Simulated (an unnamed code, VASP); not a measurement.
# SrGeO3 in two plane-wave programs

Aim: how closely do two programs agree when they are given the same cell, functional and k mesh? The cell is taken from a series of runs on this material, whose earlier steps may have relaxed, scaled, displaced or heated it; both programs get it as it stands.

Method: plane waves, with VASP 6.6.1 beside it; PBEsol, in the unnamed code.

### 1. The structure

It takes space group Pm-3m (No. 221, cubic). Conventional cell: a = 3.857 Å, b = 3.857 Å, c = 3.857 Å, α = 90.00°, β = 90.00°, γ = 90.00°. Sr has 12 O at 2.73 Å nearest. Nearest to Ge lie 6 O at 1.93 Å. O has 2 Ge at 1.93 Å and 4 Sr at 2.73 Å nearest. Farther neighbours and most contacts between anions are not listed.

### 2. The unnamed code: relaxation of cell and atoms, PBEsol

The unnamed code runs on its PAW soft_1 files.

The relaxed volume is the usual yardstick between codes: in a stiff, nearly cubic crystal its relative difference is about their pressure difference at one cell divided by the bulk modulus.

File input.yaml:

```yaml
crystal:
  lattice:
    - [3.85681, 0.0, 0.0]
    - [0.0, 3.85681, 0.0]
    - [0.0, 0.0, 3.85681]
  atoms:
    - { symbol: Sr, position: [0.0, 0.0, 0.0] }
    - { symbol: Ge, position: [0.5, 0.5, 0.5] }
    - { symbol: O, position: [0.5, 0.5, 0.0] }
    - { symbol: O, position: [0.5, 0.0, 0.5] }
    - { symbol: O, position: [0.0, 0.5, 0.5] }
kpoints:
  mp_grid: { grid: [6, 6, 6] }
scf:
  occupations: { method: fermi_dirac, width: 0.05 }
hamiltonian:
  xc: pbesol
  pseudopotentials: { kind: paw, paw: { folder: soft_1 }, xc_functional: pbe }
output:
  forces: true
  stress: true
relax:
  f_tol: 0.02
  max_steps: 50
  cell: {}
```

On the command line:

```sh
$ dft run input.yaml --threads 2 --pin off --max-ram 6144MiB --backend cpu --events-out ev --progress --plain --runs-dir out
```

Numbers of over 12 decimals in the logs are rounded to 6 here.

Log:

```text
Engine: dft, x86_64-unknown-linux-gnu
Pseudopotentials: kind: paw
Pseudopotential: Sr, paw, valence charge 10, recommended cutoff 420 eV (normal), soft_1/Sr.paw
Pseudopotential: Ge, paw, valence charge 14, recommended cutoff 420 eV (normal), soft_1/Ge.paw
Pseudopotential: O, paw, valence charge 6, recommended cutoff 420 eV (normal), soft_1/O.paw
Functional definition: PBEsol
  exchange = pbesol_x
  correlation = pbesol_c
Crystal: 5 atoms, lattice volume = 57.370 Å³
Basis set: ecut = 420 eV, 1141 PW (Γ), exchange–correlation on 54×54×54 points (8 copies of the dense FFT grid, shifted against one another)
Bands: 26, of which v1, the nominal top of the filled ones, is band 21 counted from 1 (20 counted from 0)
Symmetry: 48 space group operations
Space group: Pm-3m (ITA 221), of the structure as read, at distance tolerance 3.9e-5 Å
k-points: 20 of 216
Non-local potential: Sr, projectors of the file, l = 0: 3, l = 1: 2, l = 2: 2
Non-local potential: Ge, projectors of the file, l = 0: 2, l = 1: 2, l = 2: 3, l = 3: 1
Non-local potential: O, projectors of the file, l = 0: 2, l = 1: 2, l = 2: 1
PAW form: soft (Blöchl's): semilocal exchange-correlation on the pseudo side does not see the compensation charge
PAW frozen core: Sr, regenerated for the run's functional, and the local potential with it (the file was generated under x = pbe(κ = 0.804, μ = 0.219515), c = pbe(β = 0.066725))
PAW frozen core: Ge, regenerated for the run's functional, and the local potential with it (the file was generated under x = pbe(κ = 0.804, μ = 0.219515), c = pbe(β = 0.066725))
PAW frozen core: O, regenerated for the run's functional, and the local potential with it (the file was generated under x = pbe(κ = 0.804, μ = 0.219515), c = pbe(β = 0.066725))
PAW one-centre angular grid: Sr, 110 points (default); XC on 64 Gauss nodes
PAW one-centre angular grid: Ge, 590 points (default); XC on 64 Gauss nodes
PAW one-centre angular grid: O, 110 points (default); XC on 64 Gauss nodes
Initial density: superposition of atomic densities (chi_scale 0.1, normalization cell, long waves kept (reshape's long-wave potential 0.00 eV rms))
Initial wavefunctions: pseudopotential atomic-orbital guess
Functional: x = pbesol(κ = 0.804, μ = 0.123457), c = pbesol(β = 0.046)
SCF iter   1: F=—  HF=-9433.270949 eV  |F-HF|=—  |Δ(HF+E_count)|=         —  Δρ=7.69e-2  dr2=2.95e0  ethr=3.10e-3  ⟨swp⟩=7.5  Hψ=2801  notcnv=0
preconditioner: auto → Resta (q_TF=auto, 2.590 Å⁻¹)  ε∞=3.8  [insulator: Δε(μ)=0.886 eV  Ē_g=18.581 eV  σ=0.050 eV  W_gap=1.00  n_scr=18 (ndim 8)  ℏωp=31.0 eV  f_vac=0.000  D(μ)=0.00/eV (n_scr^D=0)  ε∞_Penn≈3.8]
SCF iter   2: F=—  HF=-9432.477572 eV  |F-HF|=—  |Δ(HF+E_count)|=   7.93e-1  Δρ=4.08e-2  dr2=9.31e-1  ethr=3.10e-3  ⟨swp⟩=3.6  Hψ=1105  notcnv=0  defer=19
SCF iter   3: F=—  HF=-9432.153013 eV  |F-HF|=—  |Δ(HF+E_count)|=   3.25e-1  Δρ=1.21e-2  dr2=5.78e-2  ethr=2.22e-3  ⟨swp⟩=3.2  Hψ=1034  notcnv=0  defer=19
SCF iter   4: F=—  HF=-9432.141899 eV  |F-HF|=—  |Δ(HF+E_count)|=   1.11e-2  Δρ=4.29e-3  dr2=6.19e-3  ethr=1.38e-4  ⟨swp⟩=2.5  Hψ=977  notcnv=0  defer=17
SCF iter   5: F=—  HF=-9432.141584 eV  |F-HF|=—  |Δ(HF+E_count)|=   3.16e-4  Δρ=1.04e-3  dr2=4.00e-4  ethr=1.47e-5  ⟨swp⟩=2.6  Hψ=889  notcnv=0  defer=17
SCF iter   6: F=—  HF=-9432.141499 eV  |F-HF|=—  |Δ(HF+E_count)|=   8.53e-5  Δρ=2.31e-4  dr2=2.69e-5  ethr=9.53e-7  ⟨swp⟩=2.3  Hψ=853  notcnv=0  defer=17
SCF iter   7: F=—  HF=-9432.141523 eV  |F-HF|=—  |Δ(HF+E_count)|=   2.44e-5  Δρ=5.20e-5  dr2=1.25e-6  ethr=6.40e-8  ⟨swp⟩=2.0  Hψ=894  notcnv=0  defer=18
SCF iter   8: F=-9432.141524 eV  HF=-9432.141524 eV  |F-HF|=1.51e-8  |Δ(HF+E_count)|=   6.38e-7  Δρ=9.08e-6  dr2=4.51e-8  ethr=2.38e-10  ⟨swp⟩=3.8  Hψ=2545  notcnv=0
SCF 1 converged in 8 iterations: F = -9432.141524 eV  dr2 = 4.51e-8
  greatest PAW one-centre occupation: 0.999 electrons in one spin orbital (limit 2), on the Ge atom at site 1 (counted from 0), in its partial waves of l = 2
relax step   1: F+E_penalty+E_count = -9432.14152357 eV  Δ(F+E_penalty+E_count) = +0.000e0 eV  max|allowed force component| = 1.265e-29 eV/Å  Δτ_max = 0.0000 Å  P = -6.525 GPa  Ω = 57.370 Å³  (8 SCF iters, dr2 threshold 1.00e-7 eV, accepted)
[...]
relax step   3: F+E_penalty+E_count = -9432.19521787 eV  Δ(F+E_penalty+E_count) = -5.667e-3 eV  max|allowed force component| = 5.387e-30 eV/Å  Δτ_max = 0.0000 Å  P = +0.048 GPa  Ω = 55.082 Å³  energy of the carried Pulay correction = +6.406e-3 eV  (5 SCF iters, dr2 threshold 5.00e-7 eV, accepted)
[...]
relax step   4: F+E_penalty+E_count = -9432.18991771 eV  Δ(F+E_penalty+E_count) = +5.300e-3 eV  max|allowed force component| = 2.212e-30 eV/Å  Δτ_max = 0.0000 Å  P = -0.109 GPa  Ω = 55.082 Å³  stress off target by 1.09e-1 GPa  SCF on the basis re-selected at this cell (its energy is not comparable with the rows above)  (6 SCF iters)
[...]
relax step   5: F+E_penalty+E_count = -9432.19003368 eV  Δ(F+E_penalty+E_count) = -1.160e-4 eV  max|allowed force component| = 3.708e-30 eV/Å  Δτ_max = 0.0000 Å  P = +0.004 GPa  Ω = 55.047 Å³  energy of the carried Pulay correction = +1.044e-4 eV  (4 SCF iters, dr2 threshold 2.95e-8 eV, accepted)
[...]
relax step   6: F+E_penalty+E_count = -9432.19003369 eV  Δ(F+E_penalty+E_count) = -3.176e-9 eV  max|allowed force component| = 6.903e-30 eV/Å  Δτ_max = 0.0000 Å  P = +0.003 GPa  Ω = 55.047 Å³  stress off target by 2.51e-3 GPa  SCF on the basis re-selected at this cell (its energy is not comparable with the rows above)  (5 SCF iters)
basis re-selected at this cell: Δ(F+E_penalty+E_count) = -3.176e-9 eV, ΔP = -0.002 GPa vs the last step (what re-selecting the basis moved, of the pressure what is left beyond the Pulay correction that the steps carried, after the strain that the cell walked since its last selection, with what the two solves' SCF thresholds leave and, on support functions, any second-order correction that the steps lacked; it is no m [...]
SCF converged after 5 iterations
Free energy (F): -9432.190034 eV
Harris-Foulkes:  -9432.190034 eV  (|F-HF|=0.00e0)
Internal energy: -9432.189173 eV  (E = F + TS)
E sigma→0 (E₀):  -9432.189603 eV
Entropy (-TS):   -0.000861 eV (-0.172 meV/atom)
Fermi energy:    10.851159 eV
--- Per-component energies (eV) ---
  E_band       = -103.555877
  E_kinetic    = 838.463147
  E_local      = -3453.906526  (includes V_loc(G=0)·N_el)
  E_nonlocal   = 621.785481
  E_hartree    = 1435.064144
  E_xc         = -458.574595
  E_vxc        = -495.611951  (∫ρ·V_xc dr)
  E_paw        = -5095.102819  (= ΣΔE_a)
  E_vpaw       = -484.416664  (= ΣTr[D̂ρ^β])
  E_aug_tail   = 0.002390  (compensation charges beyond the density's cutoff)
  E_ewald      = -3321.078544
  E_core_change = 1.158149  (= ΣΔE_core)
  E_smearing   = -0.000861  (= −TS)
  E_closure    = -0.000000  (closes the sum)
  Σ components = -9432.190034   (vs F -9432.190034, Δ=0.00e0)
--- Forces (eV/Å), atoms counted from 1 ---
  atom   1  Sr     0.00000000     0.00000000    -0.00000000
  atom   2  Ge     0.00000000    -0.00000000    -0.00000000
  atom   3  O     -0.00000000    -0.00000000    -0.00000000
  atom   4  O      0.00000000     0.00000000     0.00000000
  atom   5  O     -0.00000000     0.00000000    -0.00000000
  max |Σ_I F_I| component: 7.56e-30 eV/Å
--- Stress (GPa, compression-positive) ---
        0.002507      -0.000000       0.000000
       -0.000000       0.002507      -0.000000
       -0.000000      -0.000000       0.002507
  P = ⅓ Tr σ = 0.0025 GPa (0.025 kbar)
--- Relaxed structure (4 steps of the walk, 4 accepted, 2 SCFs on fresh bases) ---
  F+E_penalty+E_count = -9432.19003369 eV   max|allowed force component| = 6.903e-30 eV/Å   (the final SCF, on the basis selected at the relaxed cell)
  cell:  # Å, volume = 55.0467 Å³
    - [3.804028, 0, 0]
    - [0, 3.804028, 0.0]
    - [0, 0.0, 3.804028]
  atoms:
    - { symbol: Sr, position: [0, 0, 0] }
    - { symbol: Ge, position: [0.5, 0.5, 0.5] }
    - { symbol: O, position: [0.5, 0.5, 0] }
    - { symbol: O, position: [0.5, 0, 0.5] }
    - { symbol: O, position: [0, 0.5, 0.5] }
```

The job ended after 8.2 s (2 threads of Intel Xeon at 2.70GHz, shared host; peak memory 0.37 GiB).

In the SCF lines HF is the Harris–Foulkes energy and dr2 the Hartree energy of the density residual, in eV; the loop may stop once dr2 is under the threshold and the program's other checks hold. Hψ counts applications of the Hamiltonian.

(Part 1 of 2 ends here.)

[Lines on the potential files, build, host, timing and source positions are cut from VASP's logs without a mark.]

[Logs are printed without paths, hosts, clocks, repeated set-up lines and the standing remarks that a program may print on its own settings, such as how far it seeks lower states.]

[Hosts, paths, dates, database ids (printed as entryN), source tags and the programs' standing remarks are cut or masked in the printed files.]

[VASP runs that did not converge can be left out without a line of their own.]
